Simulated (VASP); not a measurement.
# Sr3Si8 (a cell with a defect) in VASP: notebook

Runs on Sr3Si8 (a cell with a defect). Level: PBE. Tasks: single point.

All numbers are computed with VASP 6.6.1; they aren't measurements. Logs are shortened: lines on timing, memory, paths and dates and some standing lists are left out, and cuts for length are marked.

### Step 1. Starting point

The cell holds a defect, 11 atoms: a = 6.583 Å, b = 6.583 Å, c = 6.583 Å, α = 90.00°, β = 90.00°, γ = 90.00°.

### Step 2. Single point, PBE

The input, INCAR:

```
  PREC = Accurate
  ENCUT = 520
  EDIFF = 1E-7
  ISMEAR = 0
  SIGMA = 0.1
  LREAL = F
  LASPH = T
  NELM = 80
  ALGO = Normal
  ISIF = 2
  LWAVE = F
  LCHARG = F
  GGA = PE
  NBANDS = 42
```

The input, KPOINTS:

```
Automatic mesh
0
Gamma
  2 2 2
```

The input, POSCAR:

```
Sr3Si8
1.0
    6.5825150000      0.0000000000      0.0000000000
    0.0000000000      6.5825150000      0.0000000000
    0.0000000000      0.0000000000      6.5825150000
Si Sr
8 3
Direct
    0.0791844758      0.0798720550      0.0813486942
    0.1724603742      0.8300371515      0.3315301218
    0.4204437058      0.9191084259      0.5795116304
    0.3322067629      0.1683107444      0.8323991666
    0.5810265529      0.4214472736      0.9210791012
    0.6704928132      0.6691927022      0.6728141144
    0.9195025002      0.5808744834      0.4198600383
    0.8310720143      0.3276202181      0.1709892040
    0.3828073312      0.3744319610      0.3690434431
    0.8685177322      0.1175275711      0.6264740756
    0.1255623421      0.6316561375      0.8833774021
```

Potentials or basis: VASP PAW PBE potentials, release 64 (Si, Sr_sv).

Launch:

```
$ cat potpaw_PBE.64/Si/POTCAR potpaw_PBE.64/Sr_sv/POTCAR > POTCAR
$ mpirun -np 1 vasp_std > vasp.out
```

OUTCAR:

```text
PREC = Accurate
   ENCUT = 520
   EDIFF = 1E-7
   ISMEAR = 0
   LREAL = F
   LASPH = T
   NELM = 80
   ISIF = 2
   GGA = PE

 ion  position               nearest neighbor table
   1  0.079  0.080  0.081-   8 2.38   2 2.41   4 2.41  11 3.24  10 3.31   9 3.37  10 3.85  11 3.87

   2  0.172  0.830  0.332-   3 2.38   1 2.41   7 2.41  11 3.24   9 3.31  10 3.37   9 3.85  11 3.87

   3  0.420  0.919  0.580-   2 2.38   6 2.41   4 2.41  10 3.24   9 3.31  11 3.37   9 3.85  10 3.87

   4  0.332  0.168  0.832-   1 2.41   3 2.41   5 2.41   9 3.35  11 3.36  10 3.36  10 3.80   9 3.80
                            11 3.80
   5  0.581  0.421  0.921-   6 2.38   8 2.41   4 2.41   9 3.24  11 3.31  10 3.37  11 3.85   9 3.87

   6  0.670  0.669  0.673-   5 2.38   3 2.41   7 2.41  10 3.24  11 3.31   9 3.37  11 3.85  10 3.87

   7  0.920  0.581  0.420-   6 2.41   2 2.41   8 2.41   9 3.36  11 3.36  10 3.36  11 3.80   9 3.80
                            10 3.80
   8  0.831  0.328  0.171-   1 2.38   5 2.41   7 2.41   9 3.24  10 3.31  11 3.37  10 3.85   9 3.87

   9  0.383  0.374  0.369-   5 3.24   8 3.24   3 3.31   2 3.31   4 3.35   7 3.36   1 3.37   6 3.37
                             4 3.80   7 3.80   2 3.85   3 3.85   8 3.87   5 3.87  10 3.99  11 3.99
  10  0.869  0.118  0.626-   3 3.24   6 3.24   1 3.31   8 3.31   7 3.36   4 3.36   5 3.37   2 3.37
                             4 3.80   7 3.80   8 3.85   1 3.85   6 3.87   3 3.87  11 3.99   9 3.99
  11  0.126  0.632  0.883-   1 3.24   2 3.24   6 3.31   5 3.31   7 3.36   4 3.36   8 3.37   3 3.37
                             7 3.80   4 3.80   5 3.85   6 3.85   1 3.87   2 3.87  10 3.99   9 3.99

  LATTYP: Found a simple cubic cell.
 ALAT       =     6.5825150000

  Lattice vectors:

 A1 = (   6.5825150000,   0.0000000000,   0.0000000000)
 A2 = (   0.0000000000,   6.5825150000,   0.0000000000)
 A3 = (   0.0000000000,   0.0000000000,   6.5825150000)

Analysis of symmetry for initial positions (statically):
=====================================================================
 Subroutine PRICEL returns:
 Original cell was already a primitive cell.

 Routine SETGRP: Setting up the symmetry group for a
 simple cubic supercell.

 Subroutine GETGRP returns: Found  1 space group operations
 (whereof  1 operations were pure point group operations)
 out of a pool of 48 trial point group operations.

The static configuration has the point symmetry C_1 .

Analysis of symmetry for dynamics (positions and initial velocities):
=====================================================================
 Subroutine PRICEL returns:
 Original cell was already a primitive cell.

 Routine SETGRP: Setting up the symmetry group for a
 simple cubic supercell.

 Subroutine GETGRP returns: Found  1 space group operations
 (whereof  1 operations were pure point group operations)
 out of a pool of 48 trial point group operations.

The dynamic configuration has the point symmetry C_1 .

 Subroutine INISYM returns: Found  1 space group operations
 (whereof  1 operations are pure point group operations),
 and found     1 'primitive' translations

----------------------------------------------------------------------------------------

                                     Primitive cell

  volume of cell :     285.2171

  direct lattice vectors                    reciprocal lattice vectors
     6.582515000  0.000000000  0.000000000     0.151917618  0.000000000  0.000000000
     0.000000000  6.582515000  0.000000000     0.000000000  0.151917618  0.000000000
     0.000000000  0.000000000  6.582515000     0.000000000  0.000000000  0.151917618

  length of vectors
     6.582515000  6.582515000  6.582515000     0.151917618  0.151917618  0.151917618

  position of ions in fractional coordinates (direct lattice)
     0.079184476  0.079872055  0.081348694
     0.172460374  0.830037152  0.331530122
     0.420443706  0.919108426  0.579511630
     0.332206763  0.168310744  0.832399167
     0.581026553  0.421447274  0.921079101
     0.670492813  0.669192702  0.672814114
     0.919502500  0.580874483  0.419860038
     0.831072014  0.327620218  0.170989204
     0.382807331  0.374431961  0.369043443
     0.868517732  0.117527571  0.626474076
     0.125562342  0.631656138  0.883377402

  ion indices of the primitive-cell ions
   primitive index   ion index
                 1           1
                 2           2
                 3           3
                 4           4
                 5           5
                 6           6
                 7           7
                 8           8
                 9           9
                10          10
                11          11

----------------------------------------------------------------------------------------

 KPOINTS: Automatic mesh

Automatic generation of k-mesh.
 Grid dimensions read from file:
 generate k-points for:    2    2    2

 Generating k-lattice:

  Cartesian coordinates                     Fractional coordinates (reciprocal lattice)
     0.075958809  0.000000000  0.000000000     0.500000000  0.000000000  0.000000000
     0.000000000  0.075958809  0.000000000     0.000000000  0.500000000  0.000000000
     0.000000000  0.000000000  0.075958809     0.000000000  0.000000000  0.500000000

  Length of vectors
     0.075958809  0.075958809  0.075958809

  Shift w.r.t. Gamma in fractional coordinates (k-lattice)
     0.000000000  0.000000000  0.000000000

 Subroutine IBZKPT returns following result:
 ===========================================

 Found      8 irreducible k-points:

 Following reciprocal coordinates:
            Coordinates               Weight
  0.000000  0.000000  0.000000      1.000000
  0.500000  0.000000  0.000000      1.000000
  0.000000  0.500000  0.000000      1.000000
  0.000000  0.000000  0.500000      1.000000
  0.500000  0.500000  0.000000      1.000000
  0.000000  0.500000  0.500000      1.000000
  0.500000  0.000000  0.500000      1.000000
  0.500000  0.500000  0.500000      1.000000
   k-points           NKPTS =      8   k-points in BZ     NKDIM =      8   number of bands    NBANDS=     42
   number of dos      NEDOS =    301   number of ions     NIONS =     11
   total plane-waves  NPLWV = 125000
   dimension x,y,z NGX =    50 NGY =   50 NGZ =   50
   dimension x,y,z NGXF=   100 NGYF=  100 NGZF=  100
   ions per type =               8   3
   NGX,Y,Z   is equivalent  to a cutoff of  12.63, 12.63, 12.63 a.u.
   NGXF,Y,Z  is equivalent  to a cutoff of  25.26, 25.26, 25.26 a.u.
 SYSTEM =  unknown system
   PREC   = accura    normal or accurate (medium, high low for compatibility)
   ISTART =      0    job   : 0-new  1-cont  2-samecut
   ICHARG =      2    charge: 1-file 2-atom 10-const
   ISPIN  =      1    spin polarized calculation?
   LNONCOLLINEAR =      F non collinear calculations
   LSORBIT =      F    spin-orbit coupling
   LASPH  =      T    aspherical Exc in radial PAW
   ENCUT  =  520.0 eV  38.22 Ry    6.18 a.u.  12.24 12.24 12.24*2*pi/ulx,y,z
   NELM   =     80;   NELMIN=  2; NELMDL= -5     # of ELM steps
   EDIFF  = 0.1E-06   stopping-criterion for ELM
   LREAL  =      F    real-space projection
   EDIFFG = 0.1E-05   stopping-criterion for IOM
   NSW    =      0    number of steps for IOM
   IBRION =     -1    ionic relax: 0-MD 1-quasi-New 2-CG
   NFREE  =      0    steps in history (QN), initial steepest desc. (CG)
   ISIF   =      2    stress and relaxation
   ISYM   =      2    0-nonsym 1-usesym 2-fastsym
   POTIM  = 0.5000    time-step for ionic-motion
   TEBEG  =    0.0;   TEEND  =   0.0 temperature during run
   PSTRESS=    0.0 pullay stress
   NELECT =      62.0000    total number of electrons
   NUPDOWN=      -1.0000    fix difference up-down
   EMIN   =  10.00;   EMAX   =-10.00  energy-range for DOS
   EFERMI =   0.00;   METHOD = LEGACY
   ISMEAR =     0;   SIGMA  =   0.10  broadening in eV -4-tet -1-fermi 0-gaus
   EFERMI_NEDOS =   21; number of points for ismear=-14 and -15
   IALGO  =     38    algorithm
   IMIX   =      4    mixing-type and parameters
     AMIX     =   0.40;   BMIX     =  1.00
     AMIX_MAG =   1.60;   BMIX_MAG =  1.00
  volume/ion in A,a.u.               =      25.93       174.98
  Fermi-wavevector in a.u.,A,eV,Ry     =   0.984344  1.860140 13.183134  0.968933
  Thomas-Fermi vector in A             =   2.115570
   LORBIT       =      0    0 simple, 1 ext, 2 COOP (PROOUT), +10 PAW based schemes
   GGA     = PE    functional components
   LHFCALC =     F    Hartree Fock is set to
   AEXX    =    0.0000 exact exchange contribution
   IVDW    =     0    specifies the selected vdW correction
   LEPSILON=     F    determine dielectric tensor
   LRPA    =     F    only Hartree local field effects (RPA)
 non-spin polarized calculation
 Gauss-broadening in eV      SIGMA  =   0.10
  energy-cutoff  :      520.00
  volume of cell :      285.22
 maximum number of plane-waves:      7692
 NGX is ok and might be reduce to    50
   NGX = 25   NGY = 25   NGZ = 25

 number of electron      61.9999998 magnetization

 Free energy of the ion-electron system (eV)
  ---------------------------------------------------
  ext. energy  EPLUGINS =         0.00000000
  ---------------------------------------------------
  free energy    TOTEN  =       -49.90533117 eV

  energy without entropy =      -49.86420164  energy(sigma->0) =      -49.88476641

 E-fermi :   4.0168     XC(G=0):  -8.8546

 val. band max:        3.9872777686   @ k =   0.5000   0.0000   0.5000
 cond. band min:       4.2140538785   @ k =   0.5000   0.0000   0.0000
 fundamental gap:      0.2267761099
 Fermi energy:         4.0167826361

 k-point     1 :       0.0000    0.0000    0.0000
  band No.  band energies     occupation
      1     -31.3860      2.00000
      2     -31.3712      2.00000
      3     -31.3711      2.00000
      4     -13.5108      2.00000
      5     -13.5108      2.00000
      6     -13.4797      2.00000
[... 34 lines left out ...]
     41       7.7224      0.00000
     42       7.8013      0.00000

 k-point     2 :       0.5000    0.0000    0.0000
  band No.  band energies     occupation
      1     -31.3825      2.00000
      2     -31.3772      2.00000
      3     -31.3685      2.00000
      4     -13.5491      2.00000
      5     -13.4892      2.00000
      6     -13.4574      2.00000
[... 34 lines left out ...]
     41       7.3018      0.00000
     42       7.5883      0.00000

 k-point     3 :       0.0000    0.5000    0.0000
  band No.  band energies     occupation
      1     -31.3825      2.00000
      2     -31.3773      2.00000
      3     -31.3685      2.00000
      4     -13.5491      2.00000
      5     -13.4893      2.00000
      6     -13.4575      2.00000
[... 34 lines left out ...]
     41       7.2997      0.00000
     42       7.5906      0.00000

 k-point     4 :       0.0000    0.0000    0.5000
  band No.  band energies     occupation
      1     -31.3825      2.00000
      2     -31.3773      2.00000
      3     -31.3685      2.00000
      4     -13.5491      2.00000
      5     -13.4892      2.00000
      6     -13.4573      2.00000
[... 34 lines left out ...]
     41       7.3030      0.00000
     42       7.5884      0.00000

 k-point     5 :       0.5000    0.5000    0.0000
  band No.  band energies     occupation
      1     -31.3815      2.00000
      2     -31.3756      2.00000
      3     -31.3712      2.00000
      4     -13.5182      2.00000
      5     -13.5106      2.00000
      6     -13.4927      2.00000
[... 34 lines left out ...]
     41       7.1464      0.00000
     42       7.7926      0.00000

 k-point     6 :       0.0000    0.5000    0.5000
  band No.  band energies     occupation
      1     -31.3814      2.00000
      2     -31.3756      2.00000
      3     -31.3712      2.00000
      4     -13.5182      2.00000
      5     -13.5106      2.00000
      6     -13.4927      2.00000
[... 34 lines left out ...]
     41       7.1466      0.00000
     42       7.8068      0.00000

 k-point     7 :       0.5000    0.0000    0.5000
  band No.  band energies     occupation
      1     -31.3815      2.00000
      2     -31.3755      2.00000
      3     -31.3712      2.00000
      4     -13.5182      2.00000
      5     -13.5107      2.00000
      6     -13.4927      2.00000
[... 34 lines left out ...]
     41       7.1448      0.00000
     42       7.8543      0.00000

 k-point     8 :       0.5000    0.5000    0.5000
  band No.  band energies     occupation
      1     -31.3773      2.00000
      2     -31.3772      2.00000
      3     -31.3738      2.00000
      4     -13.5702      2.00000
      5     -13.4904      2.00000
      6     -13.4680      2.00000
[... 34 lines left out ...]
     41       7.7174      0.00000
     42       7.7201      0.00000

------------------------ aborting loop because EDIFF is reached ----------------------------------------

  FORCE on cell =-STRESS in cart. coord.  units (eV):
  Direction    XX          YY          ZZ          XY          YZ          ZX
  --------------------------------------------------------------------------------------
  -------------------------------------------------------------------------------------
  Total       -2.5883917     -2.5943043     -2.5857439     -0.6042752     -0.6016616      0.6078677
  in kB      -14.5400202    -14.5732336    -14.5251465     -3.3944526     -3.3797714      3.4146333
  external PRESSURE =     -14.5461334 kB  Pullay stress =       0.0000000 kB

 VOLUME and BASIS-vectors are now :
 -----------------------------------------------------------------------------
  energy-cutoff  :      520.00
  volume of cell :      285.22
      direct lattice vectors                 reciprocal lattice vectors
     6.582515000  0.000000000  0.000000000     0.151917618  0.000000000  0.000000000
     0.000000000  6.582515000  0.000000000     0.000000000  0.151917618  0.000000000
     0.000000000  0.000000000  6.582515000     0.000000000  0.000000000  0.151917618

 POSITION                                       TOTAL-FORCE (eV/Angst)
 -----------------------------------------------------------------------------------
      0.52123      0.52576      0.53548        -0.002294      0.004298      0.008048
      1.13522      5.46373      2.18230         0.000948      0.003294      0.005106
      2.76758      6.05005      3.81464        -0.004986     -0.004983     -0.001797
      2.18676      1.10791      5.47928         0.000947     -0.002300      0.003513
      3.82462      2.77418      6.06302         0.007720      0.002340     -0.007019
      4.41353      4.40497      4.42881        -0.006878     -0.005734      0.003634
      6.05264      3.82362      2.76374        -0.001274      0.000612     -0.003768
      5.47054      2.15656      1.12554         0.003112      0.001720     -0.006176
      2.51983      2.46470      2.42923        -0.002394      0.001733      0.003107
      5.71703      0.77363      4.12377         0.003225      0.002359     -0.002012
      0.82652      4.15789      5.81484         0.001874     -0.003338     -0.002636
 -----------------------------------------------------------------------------------
    total drift:                                0.000063     -0.000040      0.000097

  FREE ENERGIE OF THE ION-ELECTRON SYSTEM (eV)
  ---------------------------------------------------
  free  energy   TOTEN  =       -49.9053311680 eV

  energy  without entropy=      -49.8642016426  energy(sigma->0) =      -49.88476641
```

It took 85 s on 1 thread of AMD EPYC 9R45 (Zen 5), shared host; peak memory 0.34 GiB.

Results:

* Free energy: -49.9053 eV
* Pressure: -1.5 GPa
* Largest force: 0.011 eV/Å
* Band gap on the k mesh: none (metal or under the smearing width)

Forces on the atoms (eV/Å):
```
Si  -0.002  0.004  0.008
Si   0.001  0.003  0.005
Si  -0.005 -0.005 -0.002
Si   0.001 -0.002  0.004
Si   0.008  0.002 -0.007
Si  -0.007 -0.006  0.004
Si  -0.001  0.001 -0.004
Si   0.003  0.002 -0.006
Sr  -0.002  0.002  0.003
Sr   0.003  0.002 -0.002
Sr   0.002 -0.003 -0.003
```

Caveat: the k mesh is coarse (spacing up to 0.48 Å⁻¹), so the values aren't converged.

(Continued in part 2 of 2.)
